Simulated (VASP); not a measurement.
# TaRh3 (Pm-3m) in VASP: single point with r2SCAN

Aim: the single point of TaRh3 with r2SCAN.

Program: VASP 6.6.1. These are calculated values, not measurements. Logs are shortened: lines on timing, memory, paths and dates and some standing lists are left out, and cuts for length are marked.

### Step 1. Starting point

Symmetry: Pm-3m, No. 221, cubic system. Conventional cell: a = 3.860 Å, b = 3.860 Å, c = 3.860 Å, α = 90.00°, β = 90.00°, γ = 90.00°. Around Ta (site symmetry m-3m) lie 12 Rh at 2.73 Å. Around Rh (site symmetry 4/mmm) lie 4 Ta at 2.73 Å and 8 Rh at 2.73 Å.

### Step 2. Single point, r2SCAN

File POSCAR:

```
TaRh3
1.0
    3.8600000000      0.0000000000      0.0000000000
    0.0000000000      3.8600000000      0.0000000000
    0.0000000000      0.0000000000      3.8600000000
Ta Rh
1 3
Direct
    0.0000000000      0.0000000000      0.0000000000
    0.0000000000      0.5000000000      0.5000000000
    0.5000000000      0.0000000000      0.5000000000
    0.5000000000      0.5000000000      0.0000000000
```

File INCAR.step1:

```
ALGO = Normal
EDIFF = 1E-4
ENCUT = 520
GGA = PE
ISMEAR = 0
LASPH = T
LCHARG = F
LREAL = F
LWAVE = T
NBANDS = 36
NELM = 100
PREC = Accurate
SIGMA = 0.3
```

File INCAR.step2:

```
ALGO = Normal
EDIFF = 1E-7
ENCUT = 520
ISIF = 2
ISMEAR = 0
ISTART = 1
LASPH = T
LCHARG = F
LMIXTAU = T
LREAL = F
LWAVE = F
METAGGA = R2SCAN
NBANDS = 36
NELM = 100
PREC = Accurate
SIGMA = 0.3
```

File KPOINTS:

```
k-points
0
Gamma
  4 4 4
```

Potentials or basis: VASP PAW PBE potentials, release 64 (Ta_pv, Rh_pv).

Started as:

```console
$ cat potpaw_PBE.64/Ta_pv/POTCAR potpaw_PBE.64/Rh_pv/POTCAR > POTCAR
$ cp INCAR.step1 INCAR
$ mpirun -np 1 vasp_std > vasp.out
$ cp INCAR.step2 INCAR
$ mpirun -np 1 vasp_std > vasp.out
```

OUTCAR:

```text
EDIFF = 1E-7
   ENCUT = 520
   ISIF = 2
   ISMEAR = 0
   ISTART = 1
   LASPH = T
   LREAL = F
   METAGGA = R2SCAN
   NELM = 100
   PREC = Accurate

 ion  position               nearest neighbor table
   1  0.000  0.000  0.000-   2 2.73   3 2.73   4 2.73   2 2.73   3 2.73   2 2.73   4 2.73   2 2.73
                             3 2.73   4 2.73   3 2.73   4 2.73
   2  0.000  0.500  0.500-   1 2.73   3 2.73   4 2.73   1 2.73   4 2.73   1 2.73   3 2.73   1 2.73
                             3 2.73   4 2.73   4 2.73   3 2.73
   3  0.500  0.000  0.500-   1 2.73   2 2.73   4 2.73   1 2.73   4 2.73   2 2.73   4 2.73   4 2.73
                             1 2.73   2 2.73   1 2.73   2 2.73
   4  0.500  0.500  0.000-   1 2.73   2 2.73   3 2.73   2 2.73   3 2.73   1 2.73   3 2.73   3 2.73
                             1 2.73   2 2.73   2 2.73   1 2.73

  LATTYP: Found a simple cubic cell.
 ALAT       =     3.8600000000

  Lattice vectors:

 A1 = (   3.8600000000,   0.0000000000,   0.0000000000)
 A2 = (   0.0000000000,   3.8600000000,   0.0000000000)
 A3 = (   0.0000000000,   0.0000000000,   3.8600000000)

Analysis of symmetry for initial positions (statically):
=====================================================================
 Subroutine PRICEL returns:
 Original cell was already a primitive cell.

 Routine SETGRP: Setting up the symmetry group for a
 simple cubic supercell.

 Subroutine GETGRP returns: Found 48 space group operations
 (whereof 48 operations were pure point group operations)
 out of a pool of 48 trial point group operations.

The static configuration has the point symmetry O_h .

Analysis of symmetry for dynamics (positions and initial velocities):
=====================================================================
 Subroutine PRICEL returns:
 Original cell was already a primitive cell.

 Routine SETGRP: Setting up the symmetry group for a
 simple cubic supercell.

 Subroutine GETGRP returns: Found 48 space group operations
 (whereof 48 operations were pure point group operations)
 out of a pool of 48 trial point group operations.

The dynamic configuration has the point symmetry O_h .

 Subroutine INISYM returns: Found 48 space group operations
 (whereof 48 operations are pure point group operations),
 and found     1 'primitive' translations

----------------------------------------------------------------------------------------

                                     Primitive cell

  volume of cell :      57.5125

  direct lattice vectors                    reciprocal lattice vectors
     3.860000000  0.000000000  0.000000000     0.259067358  0.000000000  0.000000000
     0.000000000  3.860000000  0.000000000     0.000000000  0.259067358  0.000000000
     0.000000000  0.000000000  3.860000000     0.000000000  0.000000000  0.259067358

  length of vectors
     3.860000000  3.860000000  3.860000000     0.259067358  0.259067358  0.259067358

  position of ions in fractional coordinates (direct lattice)
     0.000000000  0.000000000  0.000000000
     0.000000000  0.500000000  0.500000000
     0.500000000  0.000000000  0.500000000
     0.500000000  0.500000000  0.000000000

  ion indices of the primitive-cell ions
   primitive index   ion index
                 1           1
                 2           2
                 3           3
                 4           4

----------------------------------------------------------------------------------------

 KPOINTS: k-points

Automatic generation of k-mesh.
 Grid dimensions read from file:
 generate k-points for:    4    4    4

 Generating k-lattice:

  Cartesian coordinates                     Fractional coordinates (reciprocal lattice)
     0.064766839  0.000000000  0.000000000     0.250000000  0.000000000  0.000000000
     0.000000000  0.064766839  0.000000000     0.000000000  0.250000000  0.000000000
     0.000000000  0.000000000  0.064766839     0.000000000  0.000000000  0.250000000

  Length of vectors
     0.064766839  0.064766839  0.064766839

  Shift w.r.t. Gamma in fractional coordinates (k-lattice)
     0.000000000  0.000000000  0.000000000

 Subroutine IBZKPT returns following result:
 ===========================================

 Found     10 irreducible k-points:

 Following reciprocal coordinates:
            Coordinates               Weight
  0.000000  0.000000  0.000000      1.000000
  0.250000  0.000000  0.000000      6.000000
  0.500000  0.000000  0.000000      3.000000
  0.250000  0.250000  0.000000     12.000000
  0.500000  0.250000  0.000000     12.000000
  0.500000  0.500000  0.000000      3.000000
  0.250000  0.250000  0.250000      8.000000
  0.500000  0.250000  0.250000     12.000000
  0.500000  0.500000  0.250000      6.000000
  0.500000  0.500000  0.500000      1.000000
   k-points           NKPTS =     10   k-points in BZ     NKDIM =     10   number of bands    NBANDS=     36
   number of dos      NEDOS =    301   number of ions     NIONS =      4
   total plane-waves  NPLWV =  27000
   dimension x,y,z NGX =    30 NGY =   30 NGZ =   30
   dimension x,y,z NGXF=    60 NGYF=   60 NGZF=   60
   ions per type =               1   3
   NGX,Y,Z   is equivalent  to a cutoff of  12.92, 12.92, 12.92 a.u.
   NGXF,Y,Z  is equivalent  to a cutoff of  25.84, 25.84, 25.84 a.u.
 SYSTEM =  unknown system
   PREC   = accura    normal or accurate (medium, high low for compatibility)
   ISTART =      1    job   : 0-new  1-cont  2-samecut
   ICHARG =      0    charge: 1-file 2-atom 10-const
   ISPIN  =      1    spin polarized calculation?
   LNONCOLLINEAR =      F non collinear calculations
   LSORBIT =      F    spin-orbit coupling
   LASPH  =      T    aspherical Exc in radial PAW
   ENCUT  =  520.0 eV  38.22 Ry    6.18 a.u.   7.18  7.18  7.18*2*pi/ulx,y,z
   NELM   =    100;   NELMIN=  2; NELMDL=  0     # of ELM steps
   EDIFF  = 0.1E-06   stopping-criterion for ELM
   LREAL  =      F    real-space projection
   EDIFFG = 0.1E-05   stopping-criterion for IOM
   NSW    =      0    number of steps for IOM
   IBRION =     -1    ionic relax: 0-MD 1-quasi-New 2-CG
   NFREE  =      0    steps in history (QN), initial steepest desc. (CG)
   ISIF   =      2    stress and relaxation
   ISYM   =      2    0-nonsym 1-usesym 2-fastsym
   POTIM  = 0.5000    time-step for ionic-motion
   TEBEG  =    0.0;   TEEND  =   0.0 temperature during run
   PSTRESS=    0.0 pullay stress
   NELECT =      56.0000    total number of electrons
   NUPDOWN=      -1.0000    fix difference up-down
   EMIN   =  10.00;   EMAX   =-10.00  energy-range for DOS
   EFERMI =   0.00;   METHOD = LEGACY
   ISMEAR =     0;   SIGMA  =   0.30  broadening in eV -4-tet -1-fermi 0-gaus
   EFERMI_NEDOS =   21; number of points for ismear=-14 and -15
   IALGO  =     38    algorithm
   IMIX   =      4    mixing-type and parameters
     AMIX     =   0.40;   BMIX     =  1.00
     AMIX_MAG =   1.60;   BMIX_MAG =  1.00
  volume/ion in A,a.u.               =      14.38        97.03
  Fermi-wavevector in a.u.,A,eV,Ry     =   1.622620  3.066307 35.822728  2.632896
  Thomas-Fermi vector in A             =   2.716204
   LORBIT       =      0    0 simple, 1 ext, 2 COOP (PROOUT), +10 PAW based schemes
   METAGGA = R2SCAN    functional components
   LHFCALC =     F    Hartree Fock is set to
   AEXX    =    0.0000 exact exchange contribution
   IVDW    =     0    specifies the selected vdW correction
   LEPSILON=     F    determine dielectric tensor
   LRPA    =     F    only Hartree local field effects (RPA)
 non-spin polarized calculation
 Gauss-broadening in eV      SIGMA  =   0.30
  energy-cutoff  :      520.00
  volume of cell :       57.51
 maximum number of plane-waves:      1596
 NGX is ok and might be reduce to    30
   NGX = 15   NGY = 15   NGZ = 15

 number of electron      56.0000042 magnetization

 Free energy of the ion-electron system (eV)
  ---------------------------------------------------
  ext. energy  EPLUGINS =         0.00000000
  ---------------------------------------------------
  free energy    TOTEN  =      -123.64890602 eV

  energy without entropy =     -123.54911818  energy(sigma->0) =     -123.59901210

 E-fermi :  10.4183     XC(G=0): -15.0051

 val. band max:       10.3640875259   @ k =   0.2500   0.2500   0.0000
 cond. band min:      10.6511194903   @ k =   0.2500   0.2500   0.0000
 fundamental gap:      0.2870319643
 Fermi energy:        10.4182693859

 k-point     1 :       0.0000    0.0000    0.0000
  band No.  band energies     occupation
      1     -37.7788      2.00000
      2     -37.7788      2.00000
      3     -37.7788      2.00000
      4     -37.5197      2.00000
      5     -37.5197      2.00000
      6     -37.5197      2.00000
[... 28 lines left out ...]
     35      15.0331      0.00000
     36      15.0331      0.00000

 k-point     2 :       0.2500    0.0000    0.0000
  band No.  band energies     occupation
      1     -37.7398      2.00000
      2     -37.7398      2.00000
      3     -37.7160      2.00000
      4     -37.5336      2.00000
      5     -37.5336      2.00000
      6     -37.5237      2.00000
[... 28 lines left out ...]
     35      17.5739      0.00000
     36      17.5739      0.00000

 k-point     3 :       0.5000    0.0000    0.0000
  band No.  band energies     occupation
      1     -37.6845      2.00000
      2     -37.6845      2.00000
      3     -37.6046      2.00000
      4     -37.5636      2.00000
      5     -37.5636      2.00000
      6     -37.5277      2.00000
[... 28 lines left out ...]
     35      20.5278      0.00000
     36      20.5278      0.00000
[... 196 lines left out ...]
 k-point     9 :       0.5000    0.5000    0.2500
  band No.  band energies     occupation
      1     -37.7927      2.00000
      2     -37.7735      2.00000
      3     -37.7166      2.00000
      4     -37.7166      2.00000
      5     -37.4195      2.00000
      6     -37.4195      2.00000
[... 28 lines left out ...]
     35      15.4761      0.00000
     36      15.5296      0.00000

 k-point    10 :       0.5000    0.5000    0.5000
  band No.  band energies     occupation
      1     -37.8662      2.00000
      2     -37.7798      2.00000
      3     -37.7798      2.00000
      4     -37.7798      2.00000
      5     -37.3599      2.00000
      6     -37.3599      2.00000
[... 28 lines left out ...]
     35      14.2258      0.00000
     36      14.2258      0.00000

------------------------ aborting loop because EDIFF is reached ----------------------------------------

  FORCE on cell =-STRESS in cart. coord.  units (eV):
  Direction    XX          YY          ZZ          XY          YZ          ZX
  --------------------------------------------------------------------------------------
  -------------------------------------------------------------------------------------
  Total        0.7435528      0.7435528      0.7435528     -0.0000000      0.0000000     -0.0000000
  in kB       20.7138342     20.7138342     20.7138342     -0.0000000      0.0000000     -0.0000000
  external PRESSURE =      20.7138342 kB  Pullay stress =       0.0000000 kB

 VOLUME and BASIS-vectors are now :
 -----------------------------------------------------------------------------
  energy-cutoff  :      520.00
  volume of cell :       57.51
      direct lattice vectors                 reciprocal lattice vectors
     3.860000000  0.000000000  0.000000000     0.259067358  0.000000000  0.000000000
     0.000000000  3.860000000  0.000000000     0.000000000  0.259067358  0.000000000
     0.000000000  0.000000000  3.860000000     0.000000000  0.000000000  0.259067358

 POSITION                                       TOTAL-FORCE (eV/Angst)
 -----------------------------------------------------------------------------------
      0.00000      0.00000      0.00000         0.000000      0.000000      0.000000
      0.00000      1.93000      1.93000         0.000000      0.000000      0.000000
      1.93000      0.00000      1.93000         0.000000      0.000000      0.000000
      1.93000      1.93000      0.00000         0.000000      0.000000      0.000000
 -----------------------------------------------------------------------------------
    total drift:                                0.000000      0.000000     -0.000000

  FREE ENERGIE OF THE ION-ELECTRON SYSTEM (eV)
  ---------------------------------------------------
  free  energy   TOTEN  =      -123.6489060209 eV

  energy  without entropy=     -123.5491181771  energy(sigma->0) =     -123.59901210
```

Wall time 3.2 min (1 thread of AMD EPYC 7R13, shared host); peak memory 0.15 GiB.

Results:

* Free energy: -123.6489 eV
* Pressure: 2.1 GPa
* Band gap on the k mesh: none (metal or under the smearing width)

Caveat: the k mesh is coarse (spacing up to 0.41 Å⁻¹), so the values aren't converged; the PAW data sets were made with another functional, which shifts forces and pressure a little. Spin-orbit coupling is left out, which matters for the levels of Ta.
